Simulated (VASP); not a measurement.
# MnNi3 (Pm-3m) in VASP: a series of runs

MnNi3 is run at these levels: PBEsol; tasks: single point.

Program: VASP 6.6.1. These are calculated values, not measurements. Logs are shortened: lines on timing, memory, paths and dates and some standing lists are left out, and cuts for length are marked.

## 1. The cell of the first run

Symmetry: Pm-3m, No. 221, cubic system. Conventional cell: a = 3.504 Å, b = 3.504 Å, c = 3.504 Å, α = 90.00°, β = 90.00°, γ = 90.00°. Mn (site symmetry m-3m) has 12 Ni at 2.48 Å within 3.3 Å. Ni (site symmetry 4/mmm) has 4 Mn at 2.48 Å and 8 Ni at 2.48 Å within 3.3 Å.

## 2. Single point, PBEsol, collinear spin, ferromagnetic start

File INCAR:

```
SYSTEM = MnNi3
PREC = Accurate
ENCUT = 520
EDIFF = 1E-6
ISMEAR = 0
SIGMA = 0.1
LREAL = .FALSE.
LASPH = .TRUE.
NELM = 150
ALGO = Normal
ISIF = 2
LWAVE = .FALSE.
LCHARG = .TRUE.
ISPIN = 2
MAGMOM = 3.27 0.59 0.59 0.59
LORBIT = 11
LMAXMIX = 4
GGA = PS
LELF = .TRUE.
LVHAR = .TRUE.
NBANDS = 34
```

File KPOINTS:

```
regular mesh
0
G
  12 12 12
  0 0 0
```

File POSCAR:

```
MnNi3
1.0
    3.5044581153      0.0000000000      0.0000000000
    0.0000000000      3.5044581153      0.0000000000
    0.0000000000      0.0000000000      3.5044581153
Mn Ni
1 3
Direct
    0.0000000000      0.0000000000      0.0000000000
    0.0000000000      0.5000000000      0.5000000000
    0.5000000000      0.0000000000      0.5000000000
    0.5000000000      0.5000000000      0.0000000000
```

Potentials or basis: VASP PAW PBE potentials, release 64 (Mn_pv, Ni).

Launch:

```
$ cat potpaw_PBE.64/Mn_pv/POTCAR potpaw_PBE.64/Ni/POTCAR > POTCAR
$ mpirun -np 1 vasp_std > vasp.out
```

OUTCAR:

```text
SYSTEM = MnNi3
   PREC = Accurate
   ENCUT = 520
   EDIFF = 1E-6
   ISMEAR = 0
   LREAL = .FALSE.
   LASPH = .TRUE.
   NELM = 150
   ISIF = 2
   ISPIN = 2
   LORBIT = 11
   GGA = PS

 ion  position               nearest neighbor table
   1  0.000  0.000  0.000-   2 2.48   3 2.48   4 2.48   2 2.48   3 2.48   2 2.48   4 2.48   2 2.48
                             3 2.48   4 2.48   3 2.48   4 2.48
   2  0.000  0.500  0.500-   1 2.48   3 2.48   4 2.48   1 2.48   4 2.48   1 2.48   3 2.48   1 2.48
                             3 2.48   4 2.48   4 2.48   3 2.48
   3  0.500  0.000  0.500-   1 2.48   2 2.48   4 2.48   1 2.48   4 2.48   2 2.48   4 2.48   4 2.48
                             1 2.48   2 2.48   1 2.48   2 2.48
   4  0.500  0.500  0.000-   1 2.48   2 2.48   3 2.48   2 2.48   3 2.48   1 2.48   3 2.48   3 2.48
                             1 2.48   2 2.48   2 2.48   1 2.48

  LATTYP: Found a simple cubic cell.
 ALAT       =     3.5044581153

  Lattice vectors:

 A1 = (   3.5044581153,   0.0000000000,   0.0000000000)
 A2 = (   0.0000000000,   3.5044581153,   0.0000000000)
 A3 = (   0.0000000000,   0.0000000000,   3.5044581153)

Analysis of symmetry for initial positions (statically):
=====================================================================
 Subroutine PRICEL returns:
 Original cell was already a primitive cell.

 Routine SETGRP: Setting up the symmetry group for a
 simple cubic supercell.

 Subroutine GETGRP returns: Found 48 space group operations
 (whereof 48 operations were pure point group operations)
 out of a pool of 48 trial point group operations.

The static configuration has the point symmetry O_h .

Analysis of symmetry for dynamics (positions and initial velocities):
=====================================================================
 Subroutine PRICEL returns:
 Original cell was already a primitive cell.

 Routine SETGRP: Setting up the symmetry group for a
 simple cubic supercell.

 Subroutine GETGRP returns: Found 48 space group operations
 (whereof 48 operations were pure point group operations)
 out of a pool of 48 trial point group operations.

The dynamic configuration has the point symmetry O_h .

Analysis of structural, dynamic, and magnetic symmetry:
=====================================================================
 Subroutine PRICEL returns:
 Original cell was already a primitive cell.

 Routine SETGRP: Setting up the symmetry group for a
 simple cubic supercell.

 Subroutine GETGRP returns: Found 48 space group operations
 (whereof 48 operations were pure point group operations)
 out of a pool of 48 trial point group operations.

The overall configuration has the point symmetry O_h .

 Subroutine INISYM returns: Found 48 space group operations
 (whereof 48 operations are pure point group operations),
 and found     1 'primitive' translations

----------------------------------------------------------------------------------------

                                     Primitive cell

  volume of cell :      43.0390

  direct lattice vectors                    reciprocal lattice vectors
     3.504458115  0.000000000  0.000000000     0.285350821  0.000000000  0.000000000
     0.000000000  3.504458115  0.000000000     0.000000000  0.285350821  0.000000000
     0.000000000  0.000000000  3.504458115     0.000000000  0.000000000  0.285350821

  length of vectors
     3.504458115  3.504458115  3.504458115     0.285350821  0.285350821  0.285350821

  position of ions in fractional coordinates (direct lattice)
     0.000000000  0.000000000  0.000000000
     0.000000000  0.500000000  0.500000000
     0.500000000  0.000000000  0.500000000
     0.500000000  0.500000000  0.000000000

  ion indices of the primitive-cell ions
   primitive index   ion index
                 1           1
                 2           2
                 3           3
                 4           4

----------------------------------------------------------------------------------------

 KPOINTS: regular mesh

Automatic generation of k-mesh.
 Grid dimensions read from file:
 generate k-points for:   12   12   12

 Generating k-lattice:

  Cartesian coordinates                     Fractional coordinates (reciprocal lattice)
     0.023779235  0.000000000  0.000000000     0.083333333  0.000000000  0.000000000
     0.000000000  0.023779235  0.000000000     0.000000000  0.083333333  0.000000000
     0.000000000  0.000000000  0.023779235     0.000000000  0.000000000  0.083333333

  Length of vectors
     0.023779235  0.023779235  0.023779235

  Shift w.r.t. Gamma in fractional coordinates (k-lattice)
     0.000000000  0.000000000  0.000000000

 Subroutine IBZKPT returns following result:
 ===========================================

 Found     84 irreducible k-points:

 Following reciprocal coordinates:
            Coordinates               Weight
  0.000000  0.000000  0.000000      1.000000
  0.083333  0.000000  0.000000      6.000000
  0.166667  0.000000  0.000000      6.000000
  0.250000  0.000000  0.000000      6.000000
  0.333333  0.000000  0.000000      6.000000
  0.416667  0.000000  0.000000      6.000000
[... 16 lines left out ...]
  0.333333  0.333333  0.000000     12.000000
  0.416667  0.333333  0.000000     24.000000
 [... further k-points ...]
   k-points           NKPTS =     84   k-points in BZ     NKDIM =     84   number of bands    NBANDS=     34
   number of dos      NEDOS =    301   number of ions     NIONS =      4
   total plane-waves  NPLWV =  21952
   dimension x,y,z NGX =    28 NGY =   28 NGZ =   28
   dimension x,y,z NGXF=    56 NGYF=   56 NGZF=   56
   ions per type =               1   3
   NGX,Y,Z   is equivalent  to a cutoff of  13.28, 13.28, 13.28 a.u.
   NGXF,Y,Z  is equivalent  to a cutoff of  26.57, 26.57, 26.57 a.u.
 SYSTEM =  MnNi3
   PREC   = accura    normal or accurate (medium, high low for compatibility)
   ISTART =      0    job   : 0-new  1-cont  2-samecut
   ICHARG =      2    charge: 1-file 2-atom 10-const
   ISPIN  =      2    spin polarized calculation?
   LNONCOLLINEAR =      F non collinear calculations
   LSORBIT =      F    spin-orbit coupling
   LASPH  =      T    aspherical Exc in radial PAW
   ENCUT  =  520.0 eV  38.22 Ry    6.18 a.u.   6.52  6.52  6.52*2*pi/ulx,y,z
   NELM   =    150;   NELMIN=  2; NELMDL= -5     # of ELM steps
   EDIFF  = 0.1E-05   stopping-criterion for ELM
   LREAL  =      F    real-space projection
   EDIFFG = 0.1E-04   stopping-criterion for IOM
   NSW    =      0    number of steps for IOM
   IBRION =     -1    ionic relax: 0-MD 1-quasi-New 2-CG
   NFREE  =      0    steps in history (QN), initial steepest desc. (CG)
   ISIF   =      2    stress and relaxation
   ISYM   =      2    0-nonsym 1-usesym 2-fastsym
   POTIM  = 0.5000    time-step for ionic-motion
   TEBEG  =    0.0;   TEEND  =   0.0 temperature during run
   PSTRESS=    0.0 pullay stress
   NELECT =      43.0000    total number of electrons
   NUPDOWN=      -1.0000    fix difference up-down
   EMIN   =  10.00;   EMAX   =-10.00  energy-range for DOS
   EFERMI =   0.00;   METHOD = LEGACY
   ISMEAR =     0;   SIGMA  =   0.10  broadening in eV -4-tet -1-fermi 0-gaus
   EFERMI_NEDOS =   21; number of points for ismear=-14 and -15
   IALGO  =     38    algorithm
   IMIX   =      4    mixing-type and parameters
     AMIX     =   0.40;   BMIX     =  1.00
     AMIX_MAG =   1.60;   BMIX_MAG =  1.00
  volume/ion in A,a.u.               =      10.76        72.61
  Fermi-wavevector in a.u.,A,eV,Ry     =   1.636603  3.092732 36.442805  2.678471
  Thomas-Fermi vector in A             =   2.727882
   LORBIT       =     11    0 simple, 1 ext, 2 COOP (PROOUT), +10 PAW based schemes
   GGA     = PS    functional components
   LHFCALC =     F    Hartree Fock is set to
   AEXX    =    0.0000 exact exchange contribution
   IVDW    =     0    specifies the selected vdW correction
   LEPSILON=     F    determine dielectric tensor
   LRPA    =     F    only Hartree local field effects (RPA)
 spin polarized calculation
 Gauss-broadening in eV      SIGMA  =   0.10
  energy-cutoff  :      520.00
  volume of cell :       43.04
 maximum number of plane-waves:      1189
 NGX is ok and might be reduce to    28
   NGX = 13   NGY = 13   NGZ = 13

 number of electron      42.9999994 magnetization       4.5809712

 Free energy of the ion-electron system (eV)
  ---------------------------------------------------
  ext. energy  EPLUGINS =         0.00000000
  ---------------------------------------------------
  free energy    TOTEN  =       -28.45744602 eV

  energy without entropy =      -28.43636433  energy(sigma->0) =      -28.44690517

 E-fermi :   9.6345     XC(G=0): -13.6509

 val. band max:        9.6322867899   @ k =   0.5000   0.4167   0.4167
 cond. band min:       9.6398771427   @ k =   0.0833   0.0833   0.0000
 fundamental gap:      0.0075903528
 Fermi energy:         9.6344842616

 spin component 1

 k-point     1 :       0.0000    0.0000    0.0000
  band No.  band energies     occupation
      1     -39.4705      1.00000
      2     -39.4705      1.00000
      3     -39.4705      1.00000
      4       0.5614      1.00000
      5       4.5209      1.00000
      6       4.5209      1.00000
[... 25 lines left out ...]
     32      24.0372      0.00000
     33      24.0372      0.00000

 k-point     2 :       0.0833    0.0000    0.0000
  band No.  band energies     occupation
      1     -39.4712      1.00000
      2     -39.4705      1.00000
      3     -39.4705      1.00000
      4       0.6545      1.00000
      5       4.5517      1.00000
      6       4.5711      1.00000
[... 25 lines left out ...]
     32      23.8215      0.00000
     33      23.8215      0.00000
[... 754 lines left out ...]
     32      22.8192      0.00000
     33      23.5882      0.00000

 k-point    24 :       0.4167    0.3333    0.0000
  band No.  band energies     occupation
      1     -39.4792      1.00000
      2     -39.4773      1.00000
      3     -39.4710      1.00000
      4       3.8399      1.00000
      5       5.0407      1.00000
      6       5.6964      1.00000
[... 25 lines left out ...]
     32      22.9896      0.00000
     33      24.0200      0.00000

 [... further k-points ...]

 spin component 2

 k-point     1 :       0.0000    0.0000    0.0000
  band No.  band energies     occupation
      1     -36.2206      1.00000
      2     -36.2206      1.00000
      3     -36.2206      1.00000
      4       0.7157      1.00000
      5       5.3723      1.00000
      6       5.3888      1.00000
[... 25 lines left out ...]
     32      24.0760      0.00000
     33      24.0760      0.00000

 k-point     2 :       0.0833    0.0000    0.0000
  band No.  band energies     occupation
      1     -36.2215      1.00000
      2     -36.2206      1.00000
      3     -36.2206      1.00000
      4       0.8089      1.00000
      5       5.3848      1.00000
      6       5.4268      1.00000
[... 25 lines left out ...]
     32      23.9263      0.00000
     33      23.9263      0.00000
[... 754 lines left out ...]
     32      23.0644      0.00000
     33      24.1801      0.00000

 k-point    24 :       0.4167    0.3333    0.0000
  band No.  band energies     occupation
      1     -36.2317      1.00000
      2     -36.2292      1.00000
      3     -36.2212      1.00000
      4       4.0519      1.00000
      5       5.4134      1.00000
      6       6.2389      1.00000
[... 25 lines left out ...]
     32      23.4517      0.00000
     33      24.4657      0.00000

 [... further k-points ...]

 [bands above 33 left out]

------------------------ aborting loop because EDIFF is reached ----------------------------------------

  FORCE on cell =-STRESS in cart. coord.  units (eV):
  Direction    XX          YY          ZZ          XY          YZ          ZX
  --------------------------------------------------------------------------------------
  -------------------------------------------------------------------------------------
  Total        0.0480847      0.0480847      0.0480847      0.0000000      0.0000000     -0.0000000
  in kB        1.7900089      1.7900089      1.7900089      0.0000000      0.0000000     -0.0000000
  external PRESSURE =       1.7900089 kB  Pullay stress =       0.0000000 kB

 VOLUME and BASIS-vectors are now :
 -----------------------------------------------------------------------------
  energy-cutoff  :      520.00
  volume of cell :       43.04
      direct lattice vectors                 reciprocal lattice vectors
     3.504458115  0.000000000  0.000000000     0.285350821  0.000000000  0.000000000
     0.000000000  3.504458115  0.000000000     0.000000000  0.285350821  0.000000000
     0.000000000  0.000000000  3.504458115     0.000000000  0.000000000  0.285350821

 POSITION                                       TOTAL-FORCE (eV/Angst)
 -----------------------------------------------------------------------------------
      0.00000      0.00000      0.00000         0.000000      0.000000      0.000000
      0.00000      1.75223      1.75223         0.000000      0.000000      0.000000
      1.75223      0.00000      1.75223         0.000000      0.000000      0.000000
      1.75223      1.75223      0.00000         0.000000      0.000000      0.000000
 -----------------------------------------------------------------------------------
    total drift:                                0.000000      0.000000      0.000000

  FREE ENERGIE OF THE ION-ELECTRON SYSTEM (eV)
  ---------------------------------------------------
  free  energy   TOTEN  =       -28.4574460225 eV

  energy  without entropy=      -28.4363643267  energy(sigma->0) =      -28.44690517

 total charge

# of ion       s       p       d       tot
------------------------------------------
    1        0.380   6.327   5.049  11.757
    2        0.530   0.555   8.341   9.426
    3        0.530   0.555   8.341   9.426
    4        0.530   0.555   8.341   9.426
--------------------------------------------------
tot          1.971   7.992  30.072  40.035

 magnetization (x)

# of ion       s       p       d       tot
------------------------------------------
    1        0.012   0.017   3.035   3.064
    2       -0.019  -0.031   0.541   0.492
    3       -0.019  -0.031   0.541   0.492
    4       -0.019  -0.031   0.541   0.492
--------------------------------------------------
tot         -0.044  -0.075   4.658   4.540
```

Run time: 3 min. Hardware: 1 thread of Intel Xeon Platinum 8488C (Sapphire Rapids), shared host; peak memory 0.3 GiB.

Results:

```
Free energy                                           : -28.4574 eV
Pressure                                              : 0.2 GPa
Net moment                                            : 4.58 μB per cell
Site moments                                          : Mn +3.06; Ni +0.49 μB
Valence electrons inside the program's atomic spheres : Mn 11.76; Ni 9.43
```

Levels at points of the mesh, in eV from the Fermi level:
Spin up:
```tsv
k point	band 21	band 22	band 23	band 24	band 25	band 26	band 27	band 28
(0.00, 0.00, 0.00)	-0.14	0.24	0.24	0.24	2.52	2.52	2.52	9.68
(0.50, 0.00, 0.00)	-1.00	-0.79	-0.63	-0.38	0.24	8.08	8.08	8.14
(0.50, 0.50, 0.00)	-1.22	-1.01	-1.01	1.06	1.06	1.67	1.78	11.53
(0.50, 0.50, 0.50)	-0.27	-0.27	-0.13	-0.13	-0.11	-0.11	-0.11	6.20
```
Spin down:
| k point | band 15 | band 16 | band 17 | band 18 | band 19 | band 20 | band 21 | band 22 | band 23 | band 24 |
| --- | --- | --- | --- | --- | --- | --- | --- | --- | --- | --- |
| (0.00, 0.00, 0.00) | -0.46 | 0.11 | 0.40 | 0.40 | 0.40 | 1.90 | 1.90 | 2.42 | 2.42 | 2.42 |
| (0.50, 0.00, 0.00) | -1.13 | -0.93 | -0.93 | -0.79 | -0.31 | 0.40 | 0.75 | 0.75 | 1.44 | 1.70 |
| (0.50, 0.50, 0.00) | -1.36 | -1.16 | -1.16 | -1.14 | -0.83 | -0.60 | 1.13 | 1.13 | 1.62 | 1.65 |
| (0.50, 0.50, 0.50) | -1.29 | -0.40 | -0.06 | -0.06 | -0.06 | 0.17 | 0.17 | 0.17 | 1.58 | 1.58 |

Caveat: the PAW data sets were made with another functional, which shifts forces and pressure a little.

(Part 1 of 2 ends here.)
